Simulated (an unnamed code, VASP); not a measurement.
## CaF2: VASP beside the unnamed code

Aim: how closely do two programs agree when they are given the same cell, functional and k mesh? Other levels of theory on this material are compared in a session of their own.

Program: the unnamed code. Level of theory: plane waves, with VASP 6.6.1 beside it; single point at PBEsol. Results are calculated unless marked as measured.

## (1) The starting structure

The structure is cubic, space group Fm-3m (No. 225). The conventional cell has a = 5.451 Å, b = 5.451 Å, c = 5.451 Å, α = 90.00°, β = 90.00°, γ = 90.00°. Nearest to Ca lie 8 F at 2.36 Å. Nearest to F lie 4 Ca at 2.36 Å. Farther neighbours and most contacts between anions are not listed.

## (2) the unnamed code: single point, PBEsol

The unnamed code runs on its default PAW (the set named soft_2) files.

A single point gives forces, pressure and levels at one fixed geometry, so differences don't come from the geometry; what else differs is listed under the comparison.

input.yaml reads:

```yaml
crystal:
  lattice:
    - [0.0, 2.725475, 2.725475]
    - [2.725475, 0.0, 2.725475]
    - [2.725475, 2.725475, 0.0]
  atoms:
    - { symbol: Ca, position: [0.5, 0.5, 0.5] }
    - { symbol: F, position: [0.75, 0.75, 0.75] }
    - { symbol: F, position: [0.25, 0.25, 0.25] }
hamiltonian:
  xc: pbesol
  pseudopotentials: { kind: paw }
kpoints:
  mp_grid: { grid: [8, 8, 8] }
scf:
  occupations: { method: gaussian, width: 0.05 }
  n_extra_bands: 4
output:
  forces: true
  stress: true
  eigenvalues: true
```

Launch:

```console
$ dft run input.yaml --threads 2 --pin off --max-ram 4608MiB --backend cpu --events-out ev --progress --plain --runs-dir out
```

Numbers of over 12 decimals in the logs are rounded to 6 here.

The log of the run:

```text
scf.n_extra_bands = 4 over 12 filled bands (N_el = 24.0): the run solves 16 bands
Engine: dft, aarch64-unknown-linux-gnu
Pseudopotentials: kind: paw
Pseudopotential: Ca, paw, valence charge 10, recommended cutoff 420 eV (normal), Ca.paw
Pseudopotential: F, paw, valence charge 7, recommended cutoff 420 eV (normal), F.paw
Functional definition: PBEsol
  exchange = pbesol_x
  correlation = pbesol_c
Crystal: 3 atoms, lattice volume = 40.491 Å³
Basis set: ecut = 420 eV, 749 PW (Γ), exchange–correlation on 54×54×54 points (8 copies of the dense FFT grid, shifted against one another)
Bands: 16, of which v1, the nominal top of the filled ones, is band 12 counted from 1 (11 counted from 0)
Symmetry: 48 space group operations
Space group: Fm-3m (ITA 225), of the structure as read, at distance tolerance 3.4e-5 Å
k-points: 29 of 512
Non-local potential: Ca, projectors of the file, l = 0: 3, l = 1: 2, l = 2: 2
Non-local potential: F, projectors of the file, l = 0: 2, l = 1: 2, l = 2: 1
PAW form: soft (Blöchl's): semilocal exchange-correlation on the pseudo side does not see the compensation charge
PAW frozen core: Ca, regenerated for the run's functional, and the local potential with it (the file was generated under x = pbe(κ = 0.804, μ = 0.219515), c = pbe(β = 0.066725))
PAW frozen core: F, regenerated for the run's functional, and the local potential with it (the file was generated under x = pbe(κ = 0.804, μ = 0.219515), c = pbe(β = 0.066725))
PAW one-centre angular grid: Ca, 110 points (default); XC on 64 Gauss nodes
PAW one-centre angular grid: F, 110 points (default); XC on 64 Gauss nodes
Initial density: superposition of atomic densities (neutral atoms: chi_scale 0, normalization atom), corrected by the library's trained network
Initial wavefunctions: pseudopotential atomic-orbital guess
Functional: x = pbesol(κ = 0.804, μ = 0.123457), c = pbesol(β = 0.046)
SCF iter   1: F=—  HF=-3400.899271 eV  |F-HF|=—  |Δ(HF+E_count)|=         —  Δρ=1.36e-2  dr2=4.68e-2  ethr=1.77e-3  ⟨swp⟩=6.6  Hψ=2827  notcnv=0
preconditioner: auto → none  [insulator: Δε(μ)=6.982 eV  Ē_g=18.245 eV  σ=0.050 eV  W_gap=1.00  n_scr=14 (ndim 8)  ℏωp=27.4 eV  f_vac=0.112  D(μ)=0.00/eV (n_scr^D=0)  ε∞_Penn≈3.3]
SCF iter   2: F=—  HF=-3400.886563 eV  |F-HF|=—  |Δ(HF+E_count)|=   1.27e-2  Δρ=5.91e-3  dr2=7.69e-3  ethr=1.95e-4  ⟨swp⟩=2.1  Hψ=1126  notcnv=0
SCF iter   3: F=—  HF=-3400.884229 eV  |F-HF|=—  |Δ(HF+E_count)|=   2.33e-3  Δρ=7.70e-4  dr2=1.66e-4  ethr=3.20e-5  ⟨swp⟩=2.0  Hψ=791  notcnv=0
SCF iter   4: F=—  HF=-3400.884252 eV  |F-HF|=—  |Δ(HF+E_count)|=   2.31e-5  Δρ=2.67e-4  dr2=8.32e-6  ethr=6.91e-7  ⟨swp⟩=2.9  Hψ=808  notcnv=0
SCF iter   5: F=—  HF=-3400.884396 eV  |F-HF|=—  |Δ(HF+E_count)|=   1.44e-4  Δρ=4.30e-5  dr2=5.47e-7  ethr=3.47e-8  ⟨swp⟩=3.0  Hψ=812  notcnv=0
SCF iter   6: F=-3400.884396 eV  HF=-3400.884396 eV  |F-HF|=3.20e-9  |Δ(HF+E_count)|=   1.36e-8  Δρ=4.28e-6  dr2=5.18e-9  ethr=4.17e-10  ⟨swp⟩=5.1  Hψ=2134  notcnv=0
SCF 1 converged in 6 iterations: F = -3400.884396 eV  dr2 = 5.18e-9
  greatest PAW one-centre occupation: 0.996 electrons in one spin orbital (limit 2), on the Ca atom at site 0 (counted from 0), in its partial waves of l = 0
SCF converged after 6 iterations
Free energy (F): -3400.884396 eV
Harris-Foulkes:  -3400.884396 eV  (|F-HF|=3.20e-9)
Internal energy: -3400.884396 eV  (E = F + TS)
E sigma→0 (E₀):  -3400.884396 eV
Fermi energy:    6.845148 eV
--- Per-component energies (eV) ---
  E_band       = -186.309557
  E_kinetic    = 692.043221
  E_local      = -1780.486840  (includes V_loc(G=0)·N_el)
  E_nonlocal   = 211.862336
  E_hartree    = 631.002074
  E_xc         = -294.624188
  E_vxc        = -375.181104  (∫ρ·V_xc dr)
  E_paw        = -1224.187173  (= ΣΔE_a)
  E_vpaw       = -196.557395  (= ΣTr[D̂ρ^β])
  E_aug_tail   = 0.004016  (compensation charges beyond the density's cutoff)
  E_ewald      = -1636.701522
  E_core_change = 0.203680  (= ΣΔE_core)
  E_smearing   = -0.000000  (= −TS)
  E_closure    = 0.000000  (closes the sum)
  Σ components = -3400.884396   (vs F -3400.884396, Δ=0.00e0)
--- Forces (eV/Å), atoms counted from 1 ---
  atom   1  Ca     0.00000000    -0.00000000     0.00000000
  atom   2  F     -0.00000000    -0.00000000     0.00000000
  atom   3  F     -0.00000000    -0.00000000     0.00000000
  max |Σ_I F_I| component: 5.78e-18 eV/Å
--- Stress (GPa, compression-positive) ---
       -1.396909      -0.000000      -0.000000
       -0.000000      -1.396909       0.000000
       -0.000000      -0.000000      -1.396909
  P = ⅓ Tr σ = -1.3969 GPa (-13.969 kbar)
--- Band table (eV; the first three rows and the last of 29) ---
  k-point 0: bands = [... 8 lower, 1.1143, 3.0120, 3.0120, 3.0120, 10.4199, 12.4227, 12.4227, 14.5457]
  k-point 1: bands = [... 8 lower, 1.2437, 2.8250, 2.9383, 2.9383, 10.8244, 12.4570, 12.4570, 14.3911]
  k-point 2: bands = [... 8 lower, 1.5540, 2.4354, 2.7520, 2.7520, 11.7389, 12.5384, 12.5384, 14.1395]
  k-point 28: bands = [... 8 lower, 2.2091, 2.2091, 2.9848, 3.1782, 11.6488, 13.0284, 13.2056, 13.2056]
```

The job ended after 1.2 s (2 threads of Arm Neoverse N1, shared host; peak memory 0.28 GiB; 2.1 s of CPU time).

Reading the cycles: dr2 is the Hartree energy of the density residual (eV), the measure of convergence; HF is the Harris–Foulkes estimate of the energy, which meets the free energy F at convergence.

The run ends at a pressure of -1.40 GPa.

## (3) VASP: single point, PBEsol

The same cell, functional, mesh and smearing now go to VASP, with its own data sets and cutoff.

Lines of VASP's logs that name or quote its potential files are left out.

INCAR reads:

```
SYSTEM = CaF2
PREC = Accurate
ENCUT = 520
EDIFF = 1E-05
NELM = 100
ISMEAR = 0
SIGMA = 0.05
LREAL = .FALSE.
ALGO = Normal
GGA = PS
NBANDS = 18
LORBIT = 11
LWAVE = .FALSE.
LCHARG = .FALSE.
KPAR = 4
```

POSCAR reads:

```
CaF2
1.0
    0.0000000000      2.7254750000      2.7254750000
    2.7254750000      0.0000000000      2.7254750000
    2.7254750000      2.7254750000      0.0000000000
Ca F
1 2
Direct
    0.5000000000      0.5000000000      0.5000000000
    0.7500000000      0.7500000000      0.7500000000
    0.2500000000      0.2500000000      0.2500000000
```

KPOINTS reads:

```
Automatic mesh
0
Gamma
8 8 8
0 0 0
```

The projector-augmented-wave data sets are Ca_sv and F (PBE family, release 64).

Launch:

```console
$ mpirun -np 4 vasp_std
```

The log of the run:

```text
[banner, memory and clock lines left out]
running    4 mpi-ranks, on    1 nodes
 distrk:  each k-point on    1 cores,    4 groups
 distr:  one band on    1 cores,    1 groups

 POSCAR found type information on POSCAR CaF
 POSCAR found :  2 types and       3 ions
|                                                                             |
|               ----> ADVICE to this user running VASP <----                  |
|                                                                             |
|     You enforced a specific xc type in the INCAR file but a different       |
|     [... a line on the potential file left out ...]
|     I HOPE YOU KNOW WHAT YOU ARE DOING!                                     |
|                                                                             |

 LDA part: xc-table for (Slater+PW92), standard interpolation
 POSCAR, INCAR and KPOINTS ok, starting setup
 FFT: planning ... GRIDC
 FFT: planning ... GRID_SOFT
 FFT: planning ... GRID
 WAVECAR not read
 entering main loop
       N       E                     dE             d eps       ncg     rms          rms(c)
DAV:   1     0.216681428562E+03    0.21668E+03   -0.13613E+04  1044   0.135E+03
DAV:   2    -0.663017441199E+01   -0.22331E+03   -0.21737E+03  1262   0.367E+02
DAV:   3    -0.186374128115E+02   -0.12007E+02   -0.11974E+02  1542   0.870E+01
DAV:   4    -0.189790176989E+02   -0.34160E+00   -0.34139E+00  1480   0.944E+00
DAV:   5    -0.189845259980E+02   -0.55083E-02   -0.55079E-02  1396   0.108E+00    0.738E+00
DAV:   6    -0.178978216826E+02    0.10867E+01   -0.48733E+00  1090   0.155E+01    0.305E+00
DAV:   7    -0.178863493653E+02    0.11472E-01   -0.13522E-01  1244   0.345E+00    0.166E+00
DAV:   8    -0.178957397353E+02   -0.93904E-02   -0.32775E-02  1296   0.202E+00    0.176E-01
DAV:   9    -0.178989602684E+02   -0.32205E-02   -0.73462E-03  1312   0.597E-01    0.138E-01
DAV:  10    -0.178996166895E+02   -0.65642E-03   -0.15361E-03  1112   0.326E-01    0.150E-02
DAV:  11    -0.178996257224E+02   -0.90329E-05   -0.44484E-05  1430   0.570E-02
   1 F= -.17899626E+02 E0= -.17899626E+02  d E =-.968703E-24
```

From OUTCAR (step 3):

```text
ion  position               nearest neighbor table
   1  0.500  0.500  0.500-   3 2.36   3 2.36   3 2.36   2 2.36   3 2.36   2 2.36   2 2.36   2 2.36

  LATTYP: Found a face centered cubic cell.
 ALAT       =     5.4509500000

 Subroutine GETGRP returns: Found 48 space group operations
 (whereof 48 operations were pure point group operations)

The static configuration has the point symmetry O_h .

 Found     29 irreducible k-points:

   k-points           NKPTS =     29   k-points in BZ     NKDIM =     29   number of bands    NBANDS=     18

   dimension x,y,z NGX =    30 NGY =   30 NGZ =   30
   dimension x,y,z NGXF=    60 NGYF=   60 NGZF=   60

   ENCUT  =  520.0 eV  38.22 Ry    6.18 a.u.   7.17  7.17  7.17*2*pi/ulx,y,z

   NELECT =      24.0000    total number of electrons

 k-points in reciprocal lattice and weights: Automatic mesh
   0.00000000  0.00000000  0.00000000       0.002
   0.12500000  0.00000000  0.00000000       0.016
   0.25000000  0.00000000  0.00000000       0.016
   0.37500000  0.00000000  0.00000000       0.016
   0.50000000  0.00000000  0.00000000       0.008
   0.12500000  0.12500000  0.00000000       0.012
   0.25000000  0.12500000  0.00000000       0.047
   0.37500000  0.12500000  0.00000000       0.047
   0.50000000  0.12500000  0.00000000       0.047
[...]
-0.37500000  0.50000000  0.12500000       0.023
  -0.25000000  0.50000000  0.25000000       0.012

 average (electrostatic) potential at core
       1 -45.5926       2 -76.7455       3 -76.7455

 E-fermi :  -0.7086

 k-point     1 :       0.0000    0.0000    0.0000
  band No.  band energies     occupation
    ...
      8      -3.2147      2.00000
      9      -3.2147      2.00000
     10      -1.3095      2.00000
     11      -1.3095      2.00000
     12      -1.3095      2.00000
     13       6.0736      0.00000
     14       8.0916      0.00000
     15       8.0916      0.00000
     16      10.2204      0.00000
     17      10.2204      0.00000
    ...

 k-point     2 :       0.1250    0.0000    0.0000
  band No.  band energies     occupation
    ...
      8      -3.1425      2.00000
      9      -3.0825      2.00000
     10      -1.4970      2.00000
     11      -1.3830      2.00000
     12      -1.3830      2.00000
     13       6.4787      0.00000
     14       8.1262      0.00000
     15       8.1262      0.00000
     16      10.0663      0.00000
     17      10.1790      0.00000
    ...

 k-point     3 :       0.2500    0.0000    0.0000
  band No.  band energies     occupation
    ...
      8      -2.9532      2.00000
      9      -2.7698      2.00000
     10      -1.8884      2.00000
     11      -1.5694      2.00000
     12      -1.5694      2.00000
     13       7.3953      0.00000
     14       8.2082      0.00000
     15       8.2082      0.00000
     16       9.8126      0.00000
     17      10.0789      0.00000
    ...

  Total       -0.2858771     -0.2858771     -0.2858771      0.0000000     -0.0000000      0.0000000
  in kB      -11.3118435    -11.3118435    -11.3118435      0.0000000     -0.0000000      0.0000000
  external PRESSURE =     -11.3118435 kB  Pullay stress =       0.0000000 kB

  energy-cutoff  :      520.00
  volume of cell :       40.49
      direct lattice vectors                 reciprocal lattice vectors
     0.000000000  2.725475000  2.725475000    -0.183454260  0.183454260  0.183454260
     2.725475000  0.000000000  2.725475000     0.183454260 -0.183454260  0.183454260
     2.725475000  2.725475000  0.000000000     0.183454260  0.183454260 -0.183454260

 POSITION                                       TOTAL-FORCE (eV/Angst)
 -----------------------------------------------------------------------------------
      2.72547      2.72547      2.72547         0.000000     -0.000000     -0.000000
      4.08821      4.08821      4.08821         0.000000      0.000000     -0.000000
      1.36274      1.36274      1.36274        -0.000000     -0.000000      0.000000
 -----------------------------------------------------------------------------------
    total drift:                                0.000000     -0.000000      0.000000

  FREE ENERGIE OF THE ION-ELECTRON SYSTEM (eV)
  ---------------------------------------------------
  free  energy   TOTEN  =       -17.8996257224 eV

  energy  without entropy=      -17.8996257224  energy(sigma->0) =      -17.89962572

 total charge
# of ion       s       p       d       tot
------------------------------------------
    1        2.022   5.868   0.223   8.112
    2        1.731   4.375   0.000   6.106
    3        1.731   4.375   0.000   6.106
--------------------------------------------------
tot          5.483  14.619   0.223  20.325

[... 3 further parts left out ...]
```

The run ends at a pressure of -1.13 GPa.

## (4) Comparison

Known differences besides the potentials themselves: the cutoff is 420 eV in the unnamed code and 520 eV in VASP; the unnamed code makes its cores anew for this functional, VASP keeps those of its PBE data sets; VASP leaves aspherical gradient terms in its spheres out (LASPH is not set), the unnamed code keeps them. Total energies have different zeros and are not compared.

The two programs side by side:

```
                                        quantity  unnamed  VASP  difference
                                  pressure (GPa)   -1.40  -1.13       -0.27
pressure without the unnamed code's Pulay correction (GPa)   -2.02  -1.13       -0.89
                          gap on the k mesh (eV)   7.150  7.123      +0.026
```

A gap on the mesh is an upper bound, since the band edges may lie between its points. The unnamed code's pressure holds a Pulay correction of 0.63 GPa; VASP's holds none.

## (5) Summary of results

```json
{"difference in gap on the k mesh (single point, PBEsol)": "0.026 eV"}
```

What this shows: The difference in gap on the k mesh is 0.026 eV (single point, PBEsol), within the 0.08 eV picked in this series as the mark of a large difference. 6 further runs of this series are not shown here. Such differences can come from data sets, numerical settings and the points named under the comparisons, not from the functional's error against experiment.

[Lines on the potential files, build, host, timing and source positions are cut from VASP's logs without a mark.]

[Logs are printed without paths, hosts, clocks, repeated set-up lines and the standing remarks that a program may print on its own settings, such as how far it seeks lower states.]

[Hosts, paths, dates, database ids (printed as entryN), source tags and the programs' standing remarks are cut or masked in the printed files.]
